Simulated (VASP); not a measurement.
# ScCu (Pm-3m) in VASP: further runs

The runs below take ScCu through vibrations by perturbation theory, with PBEsol.

All numbers are computed with VASP 6.6.1; they aren't measurements. Logs are shortened: lines on timing, memory, paths and dates and some standing lists are left out, and cuts for length are marked.

**1. The cell of the first run**

It takes space group Pm-3m (No. 221, cubic). The conventional cell has a = 3.211 Å, b = 3.211 Å, c = 3.211 Å, α = 90.00°, β = 90.00°, γ = 90.00°. Within 3.7 Å of Sc (site symmetry m-3m) lie 8 Cu at 2.78 Å and 6 Sc at 3.21 Å. Within 3.7 Å of Cu (site symmetry m-3m) lie 8 Sc at 2.78 Å and 6 Cu at 3.21 Å.

**2. Vibrations by perturbation theory, PBEsol**

The input, INCAR:

```
PREC = Accurate
ENCUT = 520
EDIFF = 1E-8
ISMEAR = -1
SIGMA = 0.1
LREAL = F
LASPH = T
NELM = 100
ALGO = Normal
ISIF = 2
LWAVE = F
LCHARG = F
GGA = PS
IBRION = 8
NSW = 1
```

The input, KPOINTS:

```
regular mesh
0
Gamma
  10 10 10
```

The input, POSCAR:

```
ScCu
1.0
    3.2107222670      0.0000000000      0.0000000000
    0.0000000000      3.2107222670      0.0000000000
    0.0000000000      0.0000000000      3.2107222670
Sc Cu
1 1
Direct
    0.5000000000      0.5000000000      0.5000000000
    0.0000000000      0.0000000000      0.0000000000
```

Potentials or basis: VASP PAW PBE potentials, release 64 (Sc_sv, Cu).

Command:

```sh
> cat potpaw_PBE.64/Sc_sv/POTCAR potpaw_PBE.64/Cu/POTCAR > POTCAR
> mpirun -np 1 vasp_std > vasp.out
```

OUTCAR:

```text
PREC = Accurate
   ENCUT = 520
   EDIFF = 1E-8
   ISMEAR = -1
   LREAL = F
   LASPH = T
   NELM = 100
   ISIF = 2
   GGA = PS
   IBRION = 8
   NSW = 1

 ion  position               nearest neighbor table
   1  0.500  0.500  0.500-   2 2.78   2 2.78   2 2.78   2 2.78   2 2.78   2 2.78   2 2.78   2 2.78

   2  0.000  0.000  0.000-   1 2.78   1 2.78   1 2.78   1 2.78   1 2.78   1 2.78   1 2.78   1 2.78

  LATTYP: Found a simple cubic cell.
 ALAT       =     3.2107222670

  Lattice vectors:

 A1 = (   3.2107222670,   0.0000000000,   0.0000000000)
 A2 = (   0.0000000000,   3.2107222670,   0.0000000000)
 A3 = (   0.0000000000,   0.0000000000,   3.2107222670)

Analysis of symmetry for initial positions (statically):
=====================================================================
 Subroutine PRICEL returns:
 Original cell was already a primitive cell.

 Routine SETGRP: Setting up the symmetry group for a
 simple cubic supercell.

 Subroutine GETGRP returns: Found 48 space group operations
 (whereof 48 operations were pure point group operations)
 out of a pool of 48 trial point group operations.

The static configuration has the point symmetry O_h .

Analysis of symmetry for dynamics (positions and initial velocities):
=====================================================================
 Subroutine PRICEL returns:
 Original cell was already a primitive cell.

 Routine SETGRP: Setting up the symmetry group for a
 simple cubic supercell.

 Subroutine GETGRP returns: Found 48 space group operations
 (whereof 48 operations were pure point group operations)
 out of a pool of 48 trial point group operations.

The dynamic configuration has the point symmetry O_h .

 Subroutine INISYM returns: Found 48 space group operations
 (whereof 48 operations are pure point group operations),
 and found     1 'primitive' translations

----------------------------------------------------------------------------------------

                                     Primitive cell

  volume of cell :      33.0985

  direct lattice vectors                    reciprocal lattice vectors
     3.210722267  0.000000000  0.000000000     0.311456400  0.000000000  0.000000000
     0.000000000  3.210722267  0.000000000     0.000000000  0.311456400  0.000000000
     0.000000000  0.000000000  3.210722267     0.000000000  0.000000000  0.311456400

  length of vectors
     3.210722267  3.210722267  3.210722267     0.311456400  0.311456400  0.311456400

  position of ions in fractional coordinates (direct lattice)
     0.500000000  0.500000000  0.500000000
     0.000000000  0.000000000  0.000000000

  ion indices of the primitive-cell ions
   primitive index   ion index
                 1           1
                 2           2

----------------------------------------------------------------------------------------

 KPOINTS: regular mesh

Automatic generation of k-mesh.
 Grid dimensions read from file:
 generate k-points for:   10   10   10

 Generating k-lattice:

  Cartesian coordinates                     Fractional coordinates (reciprocal lattice)
     0.031145640  0.000000000  0.000000000     0.100000000  0.000000000  0.000000000
     0.000000000  0.031145640  0.000000000     0.000000000  0.100000000  0.000000000
     0.000000000  0.000000000  0.031145640     0.000000000  0.000000000  0.100000000

  Length of vectors
     0.031145640  0.031145640  0.031145640

  Shift w.r.t. Gamma in fractional coordinates (k-lattice)
     0.000000000  0.000000000  0.000000000

 Subroutine IBZKPT returns following result:
[... 79 lines left out ...]
   LRPA    =     F    only Hartree local field effects (RPA)
 non-spin polarized calculation
  energy-cutoff  :      520.00
  volume of cell :       33.10
 maximum number of plane-waves:       912
 NGX is ok and might be reduce to    24
   NGX = 11   NGY = 11   NGZ = 11

--------------------------------------- Ionic step        1  -------------------------------------------

 number of electron      22.0000020 magnetization

 Free energy of the ion-electron system (eV)
  ---------------------------------------------------
  ext. energy  EPLUGINS =         0.00000000
  ---------------------------------------------------
  free energy    TOTEN  =       -11.45905543 eV

  energy without entropy =      -11.40804602  energy(sigma->0) =      -11.43355073

 E-fermi :   5.7056     XC(G=0): -11.4653

 val. band max:        5.6769590539   @ k =   0.3000   0.3000   0.3000
 cond. band min:       5.7826723436   @ k =   0.3000   0.2000   0.2000
 fundamental gap:      0.1057132898
 Fermi energy:         5.7055822667

 k-point     1 :       0.0000    0.0000    0.0000
  band No.  band energies     occupation
      1     -43.6318      2.00000
      2     -22.2331      2.00000
      3     -22.2331      2.00000
      4     -22.2331      2.00000
      5      -1.5360      2.00000
      6       1.7257      2.00000
      7       1.7257      2.00000
      8       2.6324      2.00000
      9       2.6324      2.00000
     10       2.6324      2.00000
     11       6.2562      0.00809
     12       6.2562      0.00809
     13       9.0683      0.00000
     14       9.0683      0.00000
[... 401 lines left out ...]
      2     -22.4079      2.00000
      3     -22.2424      2.00000
      4     -22.2401      2.00000
      5       0.1582      2.00000
      6       2.0516      2.00000
      7       2.1193      2.00000
      8       2.5091      2.00000
      9       2.5294      2.00000
     10       2.6544      2.00000
     11       5.4953      1.78239
     12       6.2303      0.01047
     13       7.4901      0.00000
     14       7.5976      0.00000
     15       8.7739      0.00000

 [... further k-points ...]
[... 5 lines left out ...]
  --------------------------------------------------------------------------------------
  -------------------------------------------------------------------------------------
  Total        0.0797194      0.0797194      0.0797194     -0.0000000     -0.0000000     -0.0000000
  in kB        3.8589254      3.8589254      3.8589254     -0.0000000     -0.0000000     -0.0000000
  external PRESSURE =       3.8589254 kB  Pullay stress =       0.0000000 kB

 VOLUME and BASIS-vectors are now :
 -----------------------------------------------------------------------------
  energy-cutoff  :      520.00
  volume of cell :       33.10
      direct lattice vectors                 reciprocal lattice vectors
     3.210722267  0.000000000  0.000000000     0.311456400  0.000000000  0.000000000
     0.000000000  3.210722267  0.000000000     0.000000000  0.311456400  0.000000000
     0.000000000  0.000000000  3.210722267     0.000000000  0.000000000  0.311456400

 POSITION                                       TOTAL-FORCE (eV/Angst)
 -----------------------------------------------------------------------------------
      1.60536      1.60536      1.60536         0.000000      0.000000      0.000000
      0.00000      0.00000      0.00000         0.000000      0.000000      0.000000
 -----------------------------------------------------------------------------------
    total drift:                                0.000000      0.000000     -0.000000

  FREE ENERGIE OF THE ION-ELECTRON SYSTEM (eV)
  ---------------------------------------------------
  free  energy   TOTEN  =       -11.4590554262 eV

  energy  without entropy=      -11.4080460244  energy(sigma->0) =      -11.43355073

[... ionic steps 2 to 3 ...]

--------------------------------------- Ionic step        4  -------------------------------------------

------------------------ aborting loop because EDIFF is reached ----------------------------------------

[... ionic steps 5 to 6 ...]

--------------------------------------- Ionic step        7  -------------------------------------------

 Free energy of the ion-electron system (eV)
  ---------------------------------------------------
  ---------------------------------------------------
  free energy    TOTEN  =        -0.23964276 eV

  energy without entropy =       -0.23964275

------------------------ aborting loop because EDIFF is reached ----------------------------------------

 INTERNAL STRAIN TENSOR  FOR ION    2  DIRECTION 1   (eV/Angst):
 -----------------------------------------------------------------------------
     0.03824  0.00000  0.00000
    -0.00000 -0.01471  0.00000
     0.00000  0.00000 -0.01471

 INTERNAL STRAIN TENSOR FOR ION    2 for displacements in x,y,z  (eV/Angst):
          X           Y           Z          XY          YZ          ZX
  --------------------------------------------------------------------------------
  x     0.00000     0.00000     0.00000     0.00000     0.00000     0.00000
  y     0.00000     0.00000     0.00000     0.00000     0.00000     0.00000
  z     0.00000     0.00000     0.00000     0.00000     0.00000     0.00000

 SECOND DERIVATIVES (NOT SYMMETRIZED)
 ------------------------------------
               1X          1Y          1Z          2X          2Y          2Z
  1X    -3.658186   -0.000000    0.000000    3.658186    0.000000   -0.000000
  1Y    -0.000000   -3.658186    0.000000    0.000000    3.658186   -0.000000
  1Z    -0.000000   -0.000000   -3.658186    0.000000    0.000000    3.658186
  2X     3.639161    0.000000    0.000000   -3.639161   -0.000000   -0.000000
  2Y     0.000000    3.639161    0.000000   -0.000000   -3.639161   -0.000000
  2Z    -0.000000   -0.000000    3.639161    0.000000    0.000000   -3.639161

 Eigenvectors and eigenvalues of the dynamical matrix
 ----------------------------------------------------

   1 f  =    5.820985 THz    36.574328 2PiTHz  194.167165 cm-1    24.073649 meV
             X         Y         Z           dx          dy          dz
      1.605361  1.605361  1.605361    -0.766114   -0.000000   -0.000000
      0.000000  0.000000  0.000000     0.642704    0.000000    0.000000
[... 21 lines left out ...]
   6 f/i=    0.007472 THz     0.046950 2PiTHz    0.249249 cm-1     0.030903 meV
             X         Y         Z           dx          dy          dz
      1.605361  1.605361  1.605361     0.000000    0.000000   -0.642704
      0.000000  0.000000  0.000000    -0.000000    0.000000   -0.766114

--------------------------------------------------------------------------------------------------------

 ELASTIC MODULI CONTR FROM IONIC RELAXATION (kBar)
 Direction    XX          YY          ZZ          XY          YZ          ZX
 --------------------------------------------------------------------------------
 XX           0.0000      0.0000      0.0000      0.0000      0.0000      0.0000
 YY           0.0000      0.0000      0.0000      0.0000      0.0000      0.0000
 ZZ           0.0000      0.0000      0.0000      0.0000      0.0000      0.0000
 XY           0.0000      0.0000      0.0000      0.0000      0.0000      0.0000
 YZ           0.0000      0.0000      0.0000      0.0000      0.0000      0.0000
 ZX           0.0000      0.0000      0.0000      0.0000      0.0000      0.0000
 --------------------------------------------------------------------------------
```

Wall time 4.4 min (1 thread of Oxide Virtual Turin-like, shared host); peak memory 0.25 GiB.

What came out:

```yaml
Highest_phonon_frequency_at_Γ: 194 cm⁻¹
```

Phonon frequencies in cm⁻¹ (negative: imaginary):
```csv
q point,frequencies
"(0.000, 0.000, 0.000)",0 0 0 194 194 194
```

Caveat: the PAW data sets were made with another functional, which shifts forces and pressure a little.

**3. Vibrations by perturbation theory, PBEsol (16.80 Å³/atom)**

This run uses another cell than the first one, of 16.80 Å³/atom.

The input, INCAR:

```
SYSTEM = ScCu
ALGO = Normal
EDIFF = 1E-8
ENCUT = 520
GGA = PS
IBRION = 8
ISIF = 2
ISMEAR = -1
LASPH = .True.
LCHARG = .False.
LREAL = .False.
LWAVE = .False.
NBANDS = 18
NELM = 100
NSW = 1
PREC = Accurate
SIGMA = 0.1
```

The input, KPOINTS:

```
k-points
0
Gamma
  10 10 10
  0 0 0
```

The input, POSCAR:

```
ScCu
1.0
    3.2266962726      0.0000000000      0.0000000000
    0.0000000000      3.2266962726      0.0000000000
    0.0000000000      0.0000000000      3.2266962726
Sc Cu
1 1
Direct
    0.5000000000      0.5000000000      0.5000000000
    0.0000000000      0.0000000000      0.0000000000
```

Potentials or basis: VASP PAW PBE potentials, release 64 (Sc_sv, Cu).

Command:

```sh
> cat potpaw_PBE.64/Sc_sv/POTCAR potpaw_PBE.64/Cu/POTCAR > POTCAR
> mpirun -np 1 vasp_std > vasp.out
```

OUTCAR:

```text
SYSTEM = ScCu
   EDIFF = 1E-8
   ENCUT = 520
   GGA = PS
   IBRION = 8
   ISIF = 2
   ISMEAR = -1
   LASPH = .True.
   LREAL = .False.
   NELM = 100
   NSW = 1
   PREC = Accurate

 ion  position               nearest neighbor table
   1  0.500  0.500  0.500-   2 2.79   2 2.79   2 2.79   2 2.79   2 2.79   2 2.79   2 2.79   2 2.79

   2  0.000  0.000  0.000-   1 2.79   1 2.79   1 2.79   1 2.79   1 2.79   1 2.79   1 2.79   1 2.79

  LATTYP: Found a simple cubic cell.
[... 763 lines left out ...]
               1X          1Y          1Z          2X          2Y          2Z
  1X    -3.455720    0.000000   -0.000000    3.455720   -0.000000    0.000000
  1Y     0.000000   -3.455720   -0.000000   -0.000000    3.455720    0.000000
  1Z    -0.000000   -0.000000   -3.455720    0.000000    0.000000    3.455720
  2X     3.448442    0.000000    0.000000   -3.448442   -0.000000    0.000000
  2Y     0.000000    3.448442    0.000000   -0.000000   -3.448442    0.000000
  2Z     0.000000    0.000000    3.448442    0.000000    0.000000   -3.448442

 Eigenvectors and eigenvalues of the dynamical matrix
 ----------------------------------------------------

   1 f  =    5.661238 THz    35.570607 2PiTHz  188.838573 cm-1    23.412989 meV
             X         Y         Z           dx          dy          dz
      1.613348  1.613348  1.613348    -0.765623    0.000000    0.000000
      0.000000  0.000000  0.000000     0.643290    0.000000    0.000000
[... 21 lines left out ...]
   6 f/i=    0.002939 THz     0.018468 2PiTHz    0.098044 cm-1     0.012156 meV
             X         Y         Z           dx          dy          dz
      1.613348  1.613348  1.613348    -0.000000   -0.000000   -0.643290
      0.000000  0.000000  0.000000     0.000000    0.000000   -0.765623

--------------------------------------------------------------------------------------------------------

 ELASTIC MODULI CONTR FROM IONIC RELAXATION (kBar)
 Direction    XX          YY          ZZ          XY          YZ          ZX
 --------------------------------------------------------------------------------
 XX           0.0000      0.0000      0.0000      0.0000      0.0000      0.0000
 YY           0.0000      0.0000      0.0000      0.0000      0.0000      0.0000
 ZZ           0.0000      0.0000      0.0000      0.0000      0.0000      0.0000
 XY           0.0000      0.0000      0.0000      0.0000      0.0000      0.0000
 YZ           0.0000      0.0000      0.0000      0.0000      0.0000      0.0000
 ZX           0.0000      0.0000      0.0000      0.0000      0.0000      0.0000
 --------------------------------------------------------------------------------
```

stdout:

```text
POSCAR found type information on POSCAR ScCu
 POSCAR found :  2 types and       2 ions
 scaLAPACK will be used
 -----------------------------------------------------------------------------
|                                                                             |
|                                                                             |
|     You enforced a specific xc type in the INCAR file but a different       |
|     I HOPE YOU KNOW WHAT YOU ARE DOING!                                     |
|                                                                             |
 -----------------------------------------------------------------------------

 LDA part: xc-table for (Slater+PW92), standard interpolation
 POSCAR, INCAR and KPOINTS ok, starting setup
 FFT: planning ... GRIDC
 FFT: planning ... GRID_SOFT
 FFT: planning ... GRID
 WAVECAR not read
 entering main loop
 Linear response reoptimize wavefunctions to high precision
 Linear response DOF=           2
 Linear response progress:
 first order change of Fermi-energy  -0.29398E-04
 force on displaced ion       1 direction 1 :  -3.456   0.000  -0.000
 Linear response progress:
 first order change of Fermi-energy   0.16031E-03
 force on displaced ion       2 direction 1 :  -3.448   0.000  -0.000
 Linear response finished
```

It took 3.9 min on 1 thread of Oxide Virtual Turin-like, shared host; peak memory 0.27 GiB.

What came out:

* Highest phonon frequency at Γ: 189 cm⁻¹

Phonon frequencies in cm⁻¹ (negative: imaginary):
| q point | frequencies |
| --- | --- |
| (0.000, 0.000, 0.000) | 0 0 0 189 189 189 |

Caveat: the cell stands under pressure or tension, which shifts response properties; the PAW data sets were made with another functional, which shifts forces and pressure a little.
